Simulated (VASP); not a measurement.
# BaFeO3 (Pm-3m) in VASP: relaxation of cell and atoms with PBEsol

Aim: the relaxation of cell and atoms of BaFeO3 with PBEsol.

All numbers are computed with VASP 6.6.1; they aren't measurements. Logs are shortened: lines on timing, memory, paths and dates and some standing lists are left out, and cuts for length are marked.

## 1. The cell of the first run

The structure is cubic, space group Pm-3m (No. 221). Conventional cell: a = 4.020 Å, b = 4.020 Å, c = 4.020 Å, α = 90.00°, β = 90.00°, γ = 90.00°. Ba (site symmetry m-3m) has 12 O at 2.84 Å and 8 Fe at 3.48 Å within 3.7 Å. Within 2.7 Å of Fe (site symmetry m-3m) lie 6 O at 2.01 Å. O (site symmetry 4/mmm) has 2 Fe at 2.01 Å within 2.7 Å.

## 2. Relaxation of cell and atoms, PBEsol, collinear spin, antiferromagnetic start

The input, INCAR:

```
ALGO = Normal
EDIFF = 1E-7
EDIFFG = -0.05
ENCUT = 600
GGA = PS
GGA_COMPAT = F
IBRION = 2
ISIF = 3
ISMEAR = 0
ISPIN = 2
LASPH = T
LCHARG = F
LMAXMIX = 4
LORBIT = 11
LREAL = F
LWAVE = F
MAGMOM = 0 0 3.05 -3.05 0 0 0 0 0 0
NELM = 200
NELMIN = 4
NSW = 100
PREC = Accurate
SIGMA = 0.1
```

The input, KPOINTS:

```
k-points
0
Gamma
  4 4 4
```

The input, POSCAR:

```
BaFeO3
1.0
    0.0000000000      4.0200000000      4.0200000000
    4.0200000000      0.0000000000      4.0200000000
    4.0200000000      4.0200000000      0.0000000000
Ba Fe O
2 2 6
Direct
    0.0000000000      0.0000000000      0.0000000000
    0.5000000000      0.5000000000      0.5000000000
    0.2500000000      0.2500000000      0.2500000000
    0.7500000000      0.7500000000      0.7500000000
    0.0000000000      0.0000000000      0.5000000000
    0.5000000000      0.0000000000      0.0000000000
    0.0000000000      0.5000000000      0.0000000000
    0.5000000000      0.5000000000      1.0000000000
    1.0000000000      0.5000000000      0.5000000000
    0.5000000000      1.0000000000      0.5000000000
```

Potentials or basis: VASP PAW PBE potentials, release 64 (Ba_sv, Fe, O).

On the command line:

```
> cat potpaw_PBE.64/Ba_sv/POTCAR potpaw_PBE.64/Fe/POTCAR potpaw_PBE.64/O/POTCAR > POTCAR
> mpirun -np 1 vasp_std > vasp.out
```

OUTCAR:

```text
EDIFF = 1E-7
   EDIFFG = -0.05
   ENCUT = 600
   GGA = PS
   IBRION = 2
   ISIF = 3
   ISMEAR = 0
   ISPIN = 2
   LASPH = T
   LORBIT = 11
   LREAL = F
   NELM = 200
   NELMIN = 4
   NSW = 100
   PREC = Accurate

 ion  position               nearest neighbor table
   1  0.000  0.000  0.000-   5 2.84   6 2.84   7 2.84   5 2.84   9 2.84  10 2.84   7 2.84   8 2.84
                             9 2.84   6 2.84   8 2.84  10 2.84   3 3.48   4 3.48   4 3.48   3 3.48
   2  0.500  0.500  0.500-   8 2.84   9 2.84  10 2.84   6 2.84   7 2.84   8 2.84   5 2.84   6 2.84
                            10 2.84   5 2.84   7 2.84   9 2.84   4 3.48   3 3.48   3 3.48   4 3.48
   3  0.250  0.250  0.250-   5 2.01   6 2.01   7 2.01   8 2.01   9 2.01  10 2.01   1 3.48   1 3.48
                             1 3.48   2 3.48   1 3.48   2 3.48   2 3.48   2 3.48
   4  0.750  0.750  0.750-   5 2.01   6 2.01   7 2.01   8 2.01   9 2.01  10 2.01   2 3.48   2 3.48
                             1 3.48   2 3.48   2 3.48   1 3.48   1 3.48   1 3.48
   5  0.000  0.000  0.500-   3 2.01   4 2.01   1 2.84   1 2.84   2 2.84   2 2.84
   6  0.500  0.000  0.000-   3 2.01   4 2.01   1 2.84   2 2.84   2 2.84   1 2.84
   7  0.000  0.500  0.000-   3 2.01   4 2.01   1 2.84   2 2.84   1 2.84   2 2.84
   8  0.500  0.500  0.000-   3 2.01   4 2.01   2 2.84   2 2.84   1 2.84   1 2.84
   9  0.000  0.500  0.500-   3 2.01   4 2.01   2 2.84   1 2.84   1 2.84   2 2.84
  10  0.500  0.000  0.500-   3 2.01   4 2.01   2 2.84   1 2.84   2 2.84   1 2.84

  LATTYP: Found a face centered cubic cell.
 ALAT       =     8.0400000000

  Lattice vectors:

 A1 = (   0.0000000000,   4.0200000000,   4.0200000000)
 A2 = (   4.0200000000,   0.0000000000,   4.0200000000)
 A3 = (   4.0200000000,   4.0200000000,   0.0000000000)

Analysis of symmetry for initial positions (statically):
=====================================================================
 Subroutine PRICEL returns following result:

  LATTYP: Found a simple cubic cell.
 ALAT       =     4.0200000000
[... 12 lines left out ...]
 Subroutine GETGRP returns: Found 48 space group operations
 (whereof 48 operations were pure point group operations)
 out of a pool of 48 trial point group operations.

The static configuration has the point symmetry O_h .

Analysis of symmetry for dynamics (positions and initial velocities):
=====================================================================
 Subroutine PRICEL returns following result:

  LATTYP: Found a simple cubic cell.
 ALAT       =     4.0200000000
[... 12 lines left out ...]
 Subroutine GETGRP returns: Found 48 space group operations
 (whereof 48 operations were pure point group operations)
 out of a pool of 48 trial point group operations.

The dynamic configuration has the point symmetry O_h .

Analysis of structural, dynamic, and magnetic symmetry:
[... 141 lines left out ...]
 conjugate gradient relaxation of ions
 spin polarized calculation
 Gauss-broadening in eV      SIGMA  =   0.10
  energy-cutoff  :      600.00
  volume of cell :      129.93
 maximum number of plane-waves:      4348
 NGX is ok and might be reduce to    48
   NGX = 23   NGY = 23   NGZ = 23

--------------------------------------- Ionic step        1  -------------------------------------------

 number of electron      71.9999995 magnetization      -0.0000000

 number of electron      71.9999995 magnetization       0.0000000

 Free energy of the ion-electron system (eV)
  ---------------------------------------------------
  ext. energy  EPLUGINS =         0.00000000
  ---------------------------------------------------
  free energy    TOTEN  =       -72.13233457 eV

  energy without entropy =      -72.09475528  energy(sigma->0) =      -72.11354493

------------------------ aborting loop because EDIFF is reached ----------------------------------------

  FORCE on cell =-STRESS in cart. coord.  units (eV):
  Direction    XX          YY          ZZ          XY          YZ          ZX
  --------------------------------------------------------------------------------------
  -------------------------------------------------------------------------------------
  Total       -8.7283134     -8.7283134     -8.7283134     -0.0000000     -0.0000000     -0.0000000
  in kB     -107.6298557   -107.6298557   -107.6298557     -0.0000000     -0.0000000     -0.0000000
  external PRESSURE =    -107.6298557 kB  Pullay stress =       0.0000000 kB
[... 79 lines left out ...]
 number of electron      72.0000009 magnetization       0.0000000

 number of electron      72.0000009 magnetization      -0.0000000

 Free energy of the ion-electron system (eV)
  ---------------------------------------------------
  ext. energy  EPLUGINS =         0.00000000
  ---------------------------------------------------
  free energy    TOTEN  =       -72.50918547 eV

  energy without entropy =      -72.48448473  energy(sigma->0) =      -72.49683510

 E-fermi :   3.5302     XC(G=0): -11.7729

 val. band max:        3.4371837676   @ k =   0.5000   0.2500   0.0000
 cond. band min:       3.5732546595   @ k =   0.2500   0.0000   0.0000
 fundamental gap:      0.1360708919
 Fermi energy:         3.5301550059

 spin component 1

 k-point     1 :       0.0000    0.0000    0.0000
  band No.  band energies     occupation
      1     -21.6319      1.00000
      2     -21.2399      1.00000
      3     -14.4759      1.00000
      4     -13.5946      1.00000
      5     -13.5946      1.00000
      6     -13.5946      1.00000
[... 357 lines left out ...]
     42       6.1527      0.00000
     43      10.8014      0.00000
 Fermi energy:         3.5301550059

 spin component 2

 k-point     1 :       0.0000    0.0000    0.0000
  band No.  band energies     occupation
      1     -21.6319      1.00000
      2     -21.2399      1.00000
      3     -14.4759      1.00000
      4     -13.5946      1.00000
      5     -13.5946      1.00000
      6     -13.5946      1.00000
[... 394 lines left out ...]
  FREE ENERGIE OF THE ION-ELECTRON SYSTEM (eV)
  ---------------------------------------------------
  free  energy   TOTEN  =       -72.5091854674 eV

  energy  without entropy=      -72.4844847266  energy(sigma->0) =      -72.49683510

 reached required accuracy - stopping structural energy minimisation

 total charge

# of ion       s       p       d       tot
------------------------------------------
    1        2.006   5.636   0.372   8.014
    2        2.006   5.636   0.372   8.014
    3        0.403   0.624   6.001   7.028
    4        0.403   0.624   6.001   7.028
    5        1.563   3.390   0.000   4.953
    6        1.563   3.390   0.000   4.953
    7        1.563   3.390   0.000   4.953
    8        1.563   3.390   0.000   4.953
    9        1.563   3.390   0.000   4.953
   10        1.563   3.390   0.000   4.953
--------------------------------------------------
tot         14.195  32.859  12.747  59.800

 magnetization (x)

# of ion       s       p       d       tot
------------------------------------------
    1        0.000   0.000   0.000   0.000
    2        0.000   0.000   0.000   0.000
    3        0.008   0.017   2.716   2.740
    4       -0.008  -0.017  -2.716  -2.740
    5        0.000   0.000   0.000   0.000
    6        0.000   0.000   0.000   0.000
    7        0.000   0.000   0.000   0.000
    8        0.000   0.000   0.000   0.000
    9        0.000   0.000   0.000   0.000
   10        0.000   0.000   0.000   0.000
--------------------------------------------------
tot          0.000   0.000   0.000   0.000
```

CONTCAR:

```text
BaFeO3
   1.00000000000000
     0.0000000000000000    3.9110960281221905    3.9110960281221900
     3.9110960281221900   -0.0000000000000000    3.9110960281221900
     3.9110960281221900    3.9110960281221905   -0.0000000000000000
  Ba              Fe              O
     2     2     6
Direct
     0.0000000000000000    0.0000000000000000    0.0000000000000000
     0.5000000000000000    0.5000000000000000    0.5000000000000000
     0.2500000000000000    0.2500000000000000    0.2500000000000000
     0.7500000000000000    0.7500000000000000    0.7500000000000000
     0.0000000000000000    0.0000000000000000    0.5000000000000000
     0.5000000000000000    0.0000000000000000    0.0000000000000000
     0.0000000000000000    0.5000000000000000    0.0000000000000000
     0.5000000000000000    0.5000000000000000    0.0000000000000000
     0.0000000000000000    0.5000000000000000    0.5000000000000000
     0.5000000000000000    0.0000000000000000    0.5000000000000000

  0.00000000E+00  0.00000000E+00  0.00000000E+00
  0.00000000E+00  0.00000000E+00  0.00000000E+00
  0.00000000E+00  0.00000000E+00  0.00000000E+00
  0.00000000E+00  0.00000000E+00  0.00000000E+00
  0.00000000E+00  0.00000000E+00  0.00000000E+00
  0.00000000E+00  0.00000000E+00  0.00000000E+00
  0.00000000E+00  0.00000000E+00  0.00000000E+00
  0.00000000E+00  0.00000000E+00  0.00000000E+00
  0.00000000E+00  0.00000000E+00  0.00000000E+00
  0.00000000E+00  0.00000000E+00  0.00000000E+00
```

Wall time 10 min (1 thread of Intel Xeon 8259CL, shared host); peak memory 0.47 GiB.

What came out:

```
Free energy                                           : -72.5092 eV
Relaxed volume                                        : 11.97 Å³/atom
Relaxed cell                                          : a = 5.531 Å, b = 5.531 Å, c = 5.531 Å, α = 60.00°, β = 60.00°, γ = 60.00°
Space group after relaxing (to 0.1 Å)                 : Pm-3m (No. 221)
Energy gained by relaxing                             : 37.7 meV/atom
Ionic steps                                           : 3
Pressure after relaxing                               : 0.0 GPa
Band gap on the k mesh                                : zero (filled and empty bands overlap)
Net moment                                            : 0.00 μB per cell
Site moments                                          : Ba +0.00; Fe +2.74, -2.74; O +0.00 μB
Valence electrons inside the program's atomic spheres : Ba 8.01; Fe 7.03; O 4.95
```

The path:
| step | energy change (eV) | largest force (eV/Å) | pressure (GPa) | volume (Å³) |
| --- | --- | --- | --- | --- |
| 1 | 0.0000 | 0.0000 | -10.76 | 129.93 |
| 2 | -0.2410 | 0.0000 | 8.39 | 114.20 |
| 3 | -0.3769 | 0.0000 | -0.03 | 119.65 |

Final structure:
```xyz
10
Lattice="0.0000 3.9111 3.9111 3.9111 0.0000 3.9111 3.9111 3.9111 0.0000" Properties=species:S:1:pos:R:3 pbc="T T T"
Ba    0.0000    0.0000    0.0000
Ba    3.9111    3.9111    3.9111
Fe    1.9555    1.9555    1.9555
Fe    5.8666    5.8666    5.8666
O     1.9555    1.9555    0.0000
O     0.0000    1.9555    1.9555
O     1.9555    0.0000    1.9555
O     1.9555    1.9555    3.9111
O     3.9111    1.9555    1.9555
O     1.9555    3.9111    1.9555
```

Levels at points of the mesh, in eV from the Fermi level:
Spin up:
```
           k point  band 32  band 33  band 34  band 35  band 36  band 37  band 38  band 39  band 40  band 41
(0.00, 0.00, 0.00)    -0.81    -0.81    -0.81    -0.69    -0.69    -0.69     0.78     0.78     0.78     3.35
(0.50, 0.00, 0.00)    -1.30    -1.29    -1.14    -1.14     0.53     0.63     0.63     0.79     0.79     2.23
(0.50, 0.50, 0.00)    -1.51    -1.02    -0.96    -0.96    -0.78    -0.46     0.44     0.88     0.88     1.66
```
Spin down:
```csv
k point,band 32,band 33,band 34,band 35,band 36,band 37,band 38,band 39,band 40,band 41
"(0.00, 0.00, 0.00)",-0.81,-0.81,-0.81,-0.69,-0.69,-0.69,0.78,0.78,0.78,3.35
"(0.50, 0.00, 0.00)",-1.30,-1.29,-1.14,-1.14,0.53,0.63,0.63,0.79,0.79,2.23
"(0.50, 0.50, 0.00)",-1.51,-1.02,-0.96,-0.96,-0.78,-0.46,0.44,0.88,0.88,1.66
```

Caveat: the PAW data sets were made with another functional, which shifts forces and pressure a little; spin-orbit coupling is left out, which moves the levels of the heavy elements; semilocal functionals often make such compounds metallic where correlation or magnetic order opens a gap, which also shifts bond lengths. With open d or f shells a metallic result of PBEsol can be an artefact of self-interaction; +U or a hybrid may open a gap.

The gap in the log of VASP goes by the Fermi energy; the results here count the filled bands.